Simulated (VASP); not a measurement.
# NaHg2 (P6/mmm) in VASP: further runs

The runs below take NaHg2 through single point, with r2SCAN.

Everything below comes from runs of VASP 6.6.1. Logs are shortened: lines on timing, memory, paths and dates and some standing lists are left out, and cuts for length are marked.

## (1) The cell of the first run

The structure is hexagonal, space group P6/mmm (No. 191). Conventional cell: a = 4.431 Å, b = 4.431 Å, c = 2.637 Å, α = 90.00°, β = 90.00°, γ = 120.00°. Na (site symmetry 6/mmm) has 2 Na at 2.64 Å and 12 Hg at 2.88 Å within 3.5 Å. Hg (site symmetry -6m2) has 5 Hg at 2.56 to 2.64 Å and 6 Na at 2.88 Å within 3.4 Å.

## (2) Single point, r2SCAN

POSCAR reads:

```
NaHg2
1.0
    4.4310553870      0.0000000000      0.0000000000
   -2.2155276935      3.8374065307      0.0000000000
    0.0000000000      0.0000000000      2.6373437045
Na Hg
1 2
Direct
    0.0000000000      0.0000000000      0.0000000000
    0.3333333333      0.6666666667      0.5000000000
    0.6666666667      0.3333333333      0.5000000000
```

INCAR.step1 reads:

```
  PREC = Accurate
  ENCUT = 520
  ISMEAR = 0
  SIGMA = 0.1
  LREAL = False
  LASPH = True
  NELM = 80
  NBANDS = 22
  GGA = PE
  ALGO = Normal
  EDIFF = 1E-4
  LWAVE = True
  LCHARG = False
```

INCAR.step2 reads:

```
  PREC = Accurate
  ENCUT = 520
  EDIFF = 1E-6
  ISMEAR = 0
  SIGMA = 0.1
  LREAL = False
  LASPH = True
  NELM = 80
  ALGO = Normal
  ISIF = 2
  LWAVE = False
  LCHARG = False
  METAGGA = R2SCAN
  LMIXTAU = True
  NBANDS = 22
  ISTART = 1
```

KPOINTS reads:

```
Automatic mesh
0
Gamma
  12 12 16
```

Potentials or basis: VASP PAW PBE potentials, release 64 (Na_pv, Hg).

Started as:

```sh
$ cat potpaw_PBE.64/Na_pv/POTCAR potpaw_PBE.64/Hg/POTCAR > POTCAR
$ cp INCAR.step1 INCAR
$ mpirun -np 1 vasp_std > vasp.out
$ cp INCAR.step2 INCAR
$ mpirun -np 1 vasp_std > vasp.out
```

OUTCAR:

```text
PREC = Accurate
   ENCUT = 520
   EDIFF = 1E-6
   ISMEAR = 0
   LREAL = False
   LASPH = True
   NELM = 80
   ISIF = 2
   METAGGA = R2SCAN
   ISTART = 1

 ion  position               nearest neighbor table
   1  0.000  0.000  0.000-   2 2.88   3 2.88   2 2.88   3 2.88   2 2.88   2 2.88   3 2.88   3 2.88
                             3 2.88   3 2.88   2 2.88   2 2.88
   2  0.333  0.667  0.500-   3 2.56   3 2.56   3 2.56   1 2.88   1 2.88   1 2.88   1 2.88   1 2.88
                             1 2.88   3 3.67   3 3.67   3 3.67   3 3.67   3 3.67   3 3.67
   3  0.667  0.333  0.500-   2 2.56   2 2.56   2 2.56   1 2.88   1 2.88   1 2.88   1 2.88   1 2.88
                             1 2.88   2 3.67   2 3.67   2 3.67   2 3.67   2 3.67   2 3.67

  LATTYP: Found a hexagonal cell.
 ALAT       =     4.4310553870
 C/A-ratio  =     0.5951953822

  Lattice vectors:

 A1 = (   4.4310553870,   0.0000000000,   0.0000000000)
 A2 = (  -2.2155276935,   3.8374065307,   0.0000000000)
 A3 = (   0.0000000000,   0.0000000000,   2.6373437045)

Analysis of symmetry for initial positions (statically):
=====================================================================
 Subroutine PRICEL returns:
 Original cell was already a primitive cell.

 Routine SETGRP: Setting up the symmetry group for a
 hexagonal supercell.

 Subroutine GETGRP returns: Found 24 space group operations
 (whereof 24 operations were pure point group operations)
 out of a pool of 24 trial point group operations.

The static configuration has the point symmetry D_6h.

Analysis of symmetry for dynamics (positions and initial velocities):
=====================================================================
 Subroutine PRICEL returns:
 Original cell was already a primitive cell.

 Routine SETGRP: Setting up the symmetry group for a
 hexagonal supercell.

 Subroutine GETGRP returns: Found 24 space group operations
 (whereof 24 operations were pure point group operations)
 out of a pool of 24 trial point group operations.

The dynamic configuration has the point symmetry D_6h.

 Subroutine INISYM returns: Found 24 space group operations
 (whereof 24 operations are pure point group operations),
 and found     1 'primitive' translations

----------------------------------------------------------------------------------------

                                     Primitive cell

  volume of cell :      44.8448

  direct lattice vectors                    reciprocal lattice vectors
     4.431055387  0.000000000  0.000000000     0.225679869  0.130296333  0.000000000
    -2.215527693  3.837406531  0.000000000     0.000000000  0.260592666  0.000000000
     0.000000000  0.000000000  2.637343705     0.000000000  0.000000000  0.379169389

  length of vectors
     4.431055387  4.431055387  2.637343705     0.260592666  0.260592666  0.379169389

  position of ions in fractional coordinates (direct lattice)
     0.000000000  0.000000000  0.000000000
     0.333333333  0.666666667  0.500000000
     0.666666667  0.333333333  0.500000000

  ion indices of the primitive-cell ions
   primitive index   ion index
                 1           1
                 2           2
                 3           3

----------------------------------------------------------------------------------------

 KPOINTS: Automatic mesh

Automatic generation of k-mesh.
 Grid dimensions read from file:
 generate k-points for:   12   12   16

 Generating k-lattice:

  Cartesian coordinates                     Fractional coordinates (reciprocal lattice)
     0.018806656  0.010858028  0.000000000     0.083333333 -0.000000000  0.000000000
     0.000000000  0.021716056  0.000000000     0.000000000  0.083333333  0.000000000
     0.000000000  0.000000000  0.023698087     0.000000000  0.000000000  0.062500000

  Length of vectors
     0.021716056  0.021716056  0.023698087

  Shift w.r.t. Gamma in fractional coordinates (k-lattice)
     0.000000000  0.000000000  0.000000000

 Subroutine IBZKPT returns following result:
 ===========================================

 Found    171 irreducible k-points:

 Following reciprocal coordinates:
            Coordinates               Weight
  0.000000  0.000000  0.000000      1.000000
  0.083333  0.000000  0.000000      6.000000
  0.166667  0.000000  0.000000      6.000000
  0.250000  0.000000  0.000000      6.000000
  0.333333  0.000000  0.000000      6.000000
  0.416667  0.000000  0.000000      6.000000
[... 16 lines left out ...]
  0.250000  0.000000  0.062500     12.000000
  0.333333  0.000000  0.062500     12.000000
 [... further k-points ...]
   k-points           NKPTS =    171   k-points in BZ     NKDIM =    171   number of bands    NBANDS=     22
   number of dos      NEDOS =    301   number of ions     NIONS =      3
   total plane-waves  NPLWV =  25920
   dimension x,y,z NGX =    36 NGY =   36 NGZ =   20
   dimension x,y,z NGXF=    72 NGYF=   72 NGZF=   40
   ions per type =               1   2
   NGX,Y,Z   is equivalent  to a cutoff of  13.51, 13.51, 12.61 a.u.
   NGXF,Y,Z  is equivalent  to a cutoff of  27.01, 27.01, 25.21 a.u.
 SYSTEM =  unknown system
   PREC   = accura    normal or accurate (medium, high low for compatibility)
   ISTART =      1    job   : 0-new  1-cont  2-samecut
   ICHARG =      0    charge: 1-file 2-atom 10-const
   ISPIN  =      1    spin polarized calculation?
   LNONCOLLINEAR =      F non collinear calculations
   LSORBIT =      F    spin-orbit coupling
   LASPH  =      T    aspherical Exc in radial PAW
   ENCUT  =  520.0 eV  38.22 Ry    6.18 a.u.   8.24  8.24  4.90*2*pi/ulx,y,z
   NELM   =     80;   NELMIN=  2; NELMDL=  0     # of ELM steps
   EDIFF  = 0.1E-05   stopping-criterion for ELM
   LREAL  =      F    real-space projection
   EDIFFG = 0.1E-04   stopping-criterion for IOM
   NSW    =      0    number of steps for IOM
   IBRION =     -1    ionic relax: 0-MD 1-quasi-New 2-CG
   NFREE  =      0    steps in history (QN), initial steepest desc. (CG)
   ISIF   =      2    stress and relaxation
   ISYM   =      2    0-nonsym 1-usesym 2-fastsym
   POTIM  = 0.5000    time-step for ionic-motion
   TEBEG  =    0.0;   TEEND  =   0.0 temperature during run
   PSTRESS=    0.0 pullay stress
   NELECT =      31.0000    total number of electrons
   NUPDOWN=      -1.0000    fix difference up-down
   EMIN   =  10.00;   EMAX   =-10.00  energy-range for DOS
   EFERMI =   0.00;   METHOD = LEGACY
   ISMEAR =     0;   SIGMA  =   0.10  broadening in eV -4-tet -1-fermi 0-gaus
   EFERMI_NEDOS =   21; number of points for ismear=-14 and -15
   IALGO  =     38    algorithm
   IMIX   =      4    mixing-type and parameters
     AMIX     =   0.40;   BMIX     =  1.00
     AMIX_MAG =   1.60;   BMIX_MAG =  1.00
  volume/ion in A,a.u.               =      14.95       100.88
  Fermi-wavevector in a.u.,A,eV,Ry     =   1.447521  2.735418 28.508512  2.095317
  Thomas-Fermi vector in A             =   2.565466
   LORBIT       =      0    0 simple, 1 ext, 2 COOP (PROOUT), +10 PAW based schemes
   METAGGA = R2SCAN    functional components
   LHFCALC =     F    Hartree Fock is set to
   AEXX    =    0.0000 exact exchange contribution
   IVDW    =     0    specifies the selected vdW correction
   LEPSILON=     F    determine dielectric tensor
   LRPA    =     F    only Hartree local field effects (RPA)
 non-spin polarized calculation
 Gauss-broadening in eV      SIGMA  =   0.10
  energy-cutoff  :      520.00
  volume of cell :       44.84
 maximum number of plane-waves:      1228
 NGX is ok and might be reduce to    36
   NGX = 17   NGY = 17   NGZ =  9

 number of electron      31.0000011 magnetization

 Free energy of the ion-electron system (eV)
  ---------------------------------------------------
  ext. energy  EPLUGINS =         0.00000000
  ---------------------------------------------------
  free energy    TOTEN  =       -99.91587641 eV

  energy without entropy =      -99.91250210  energy(sigma->0) =      -99.91418925

 E-fermi :   6.4782     XC(G=0): -13.1710

 val. band max:        6.4293451497   @ k =   0.2500   0.2500   0.3750
 cond. band min:       6.4865587572   @ k =   0.4167   0.0000   0.2500
 fundamental gap:      0.0572136075
 Fermi energy:         6.4781719648

 k-point     1 :       0.0000    0.0000    0.0000
  band No.  band energies     occupation
      1     -19.6306      2.00000
      2     -19.6304      2.00000
      3     -19.4501      2.00000
      4      -5.9691      2.00000
      5      -5.0664      2.00000
      6      -4.2634      2.00000
[... 14 lines left out ...]
     21      18.7938      0.00000
     22      23.2317      0.00000

 k-point     2 :       0.0833    0.0000    0.0000
  band No.  band energies     occupation
      1     -19.6315      2.00000
      2     -19.6305      2.00000
      3     -19.4502      2.00000
      4      -5.9032      2.00000
      5      -5.0417      2.00000
      6      -4.2811      2.00000
[... 14 lines left out ...]
     21      18.8903      0.00000
     22      23.0701      0.00000

 k-point     3 :       0.1667    0.0000    0.0000
  band No.  band energies     occupation
      1     -19.6342      2.00000
      2     -19.6302      2.00000
      3     -19.4503      2.00000
      4      -5.7226      2.00000
      5      -4.9645      2.00000
      6      -4.3324      2.00000
[... 14 lines left out ...]
     21      19.1756      0.00000
     22      22.5744      0.00000
[... 476 lines left out ...]
 k-point    23 :       0.2500    0.0000    0.0625
  band No.  band energies     occupation
      1     -19.6349      2.00000
      2     -19.6273      2.00000
      3     -19.4677      2.00000
      4      -5.3315      2.00000
      5      -4.7923      2.00000
      6      -4.2718      2.00000
[... 14 lines left out ...]
     21      18.5655      0.00000
     22      22.0151      0.00000

 k-point    24 :       0.3333    0.0000    0.0625
  band No.  band energies     occupation
      1     -19.6382      2.00000
      2     -19.6270      2.00000
      3     -19.4678      2.00000
      4      -5.1018      2.00000
      5      -4.6523      2.00000
      6      -4.3737      2.00000
[... 14 lines left out ...]
     21      19.2045      0.00000
     22      21.1341      0.00000

 [... further k-points ...]

------------------------ aborting loop because EDIFF is reached ----------------------------------------

  FORCE on cell =-STRESS in cart. coord.  units (eV):
  Direction    XX          YY          ZZ          XY          YZ          ZX
  --------------------------------------------------------------------------------------
  -------------------------------------------------------------------------------------
  Total       17.4974093     17.4974093     17.5159568      0.0000000     -0.0000000      0.0000000
  in kB      625.1332680    625.1332680    625.7959187      0.0000000     -0.0000000      0.0000000
  external PRESSURE =     625.3541516 kB  Pullay stress =       0.0000000 kB

 VOLUME and BASIS-vectors are now :
 -----------------------------------------------------------------------------
  energy-cutoff  :      520.00
  volume of cell :       44.84
      direct lattice vectors                 reciprocal lattice vectors
     4.431055387  0.000000000  0.000000000     0.225679869  0.130296333  0.000000000
    -2.215527693  3.837406531  0.000000000     0.000000000  0.260592666  0.000000000
     0.000000000  0.000000000  2.637343705     0.000000000  0.000000000  0.379169389

 POSITION                                       TOTAL-FORCE (eV/Angst)
 -----------------------------------------------------------------------------------
      0.00000      0.00000      0.00000         0.000000      0.000000      0.000000
     -0.00000      2.55827      1.31867         0.000000     -0.000000     -0.000000
      2.21553      1.27914      1.31867        -0.000000      0.000000      0.000000
 -----------------------------------------------------------------------------------
    total drift:                                0.000000      0.000000     -0.000000

  FREE ENERGIE OF THE ION-ELECTRON SYSTEM (eV)
  ---------------------------------------------------
  free  energy   TOTEN  =       -99.9158764052 eV

  energy  without entropy=      -99.9125021025  energy(sigma->0) =      -99.91418925
```

Wall time 3.2 min (1 thread of Intel Xeon 6975P-C (Granite Rapids), shared host); peak memory 0.28 GiB.

Results:

| Quantity | Value |
| --- | --- |
| Free energy | -99.9159 eV |
| Pressure | 62.5 GPa |
| Band gap on the k mesh | zero (an odd number of electrons rules out a gap without spin polarisation) |

Caveat: the cell stands under pressure; the PAW data sets were made with another functional, which shifts forces and pressure a little; spin-orbit coupling is left out, which moves the levels of the heavy elements.

## (3) Single point, r2SCAN

This run uses another cell than the first one, of 17.03 Å³/atom.

POSCAR reads:

```
NaHg2
1.0
    4.6117916168      0.0000000000      0.0000000000
   -2.3058958084      3.9939286971      0.0000000000
    0.0000000000      0.0000000000      2.7740099442
Na Hg
1 2
Direct
    0.0000000000      0.0000000000      0.0000000000
    0.3333333333      0.6666666667      0.5000000000
    0.6666666667      0.3333333333      0.5000000000
```

INCAR.step1 reads:

```
PREC = Accurate
ENCUT = 520
ISMEAR = 0
SIGMA = 0.1
LREAL = False
LASPH = True
NELM = 60
NBANDS = 22
GGA = PE
ALGO = Normal
EDIFF = 1E-4
LWAVE = True
LCHARG = False
```

INCAR.step2 reads:

```
PREC = Accurate
ENCUT = 520
EDIFF = 1E-7
ISMEAR = 0
SIGMA = 0.1
LREAL = False
LASPH = True
NELM = 60
ALGO = Normal
ISIF = 2
LWAVE = False
LCHARG = False
METAGGA = R2SCAN
LMIXTAU = True
NBANDS = 22
ISTART = 1
```

KPOINTS reads:

```
regular mesh
0
Gamma
  12 12 14
```

Potentials or basis: VASP PAW PBE potentials, release 64 (Na_pv, Hg).

Started as:

```sh
$ cat potpaw_PBE.64/Na_pv/POTCAR potpaw_PBE.64/Hg/POTCAR > POTCAR
$ cp INCAR.step1 INCAR
$ mpirun -np 1 vasp_std > vasp.out
$ cp INCAR.step2 INCAR
$ mpirun -np 1 vasp_std > vasp.out
```

Wall time 3.8 min (1 thread of Intel Xeon 6975P-C (Granite Rapids), shared host); peak memory 0.29 GiB.

The run converged. Its results:

- Free energy: -101.6740 eV
- Pressure: 31.3 GPa
- Band gap on the k mesh: zero (an odd number of electrons rules out a gap without spin polarisation)

Stress tensor (GPa, compression positive):
```
31.37  0.00  0.00
 0.00 31.37  0.00
 0.00  0.00 31.21
```

Levels at points of the mesh, in eV from the Fermi level:
| k point | band 12 | band 13 | band 14 | band 15 | band 16 | band 17 | band 18 | band 19 | band 20 | band 21 |
| --- | --- | --- | --- | --- | --- | --- | --- | --- | --- | --- |
| (0.00, 0.00, 0.00) | -8.01 | -7.08 | -7.08 | 0.68 | 0.68 | 0.84 | 4.59 | 4.59 | 5.38 | 11.23 |
| (0.50, 0.00, 0.00) | -7.30 | -6.96 | -6.70 | -6.17 | -1.72 | 1.94 | 8.75 | 9.63 | 10.65 | 12.68 |
| (0.00, 0.00, 0.50) | -8.31 | -5.98 | -3.39 | -3.01 | 4.60 | 5.40 | 5.40 | 6.47 | 7.87 | 7.87 |
| (0.50, 0.00, 0.50) | -6.79 | -6.49 | -1.90 | -1.48 | -0.96 | 1.13 | 2.03 | 6.19 | 7.34 | 9.51 |

Caveat: the cell stands under pressure; the PAW data sets were made with another functional, which shifts forces and pressure a little; spin-orbit coupling is left out, which moves the levels of the heavy elements.

[end of part 1 of 2]

The gap in the log of VASP goes by the Fermi energy; the results here count the filled bands.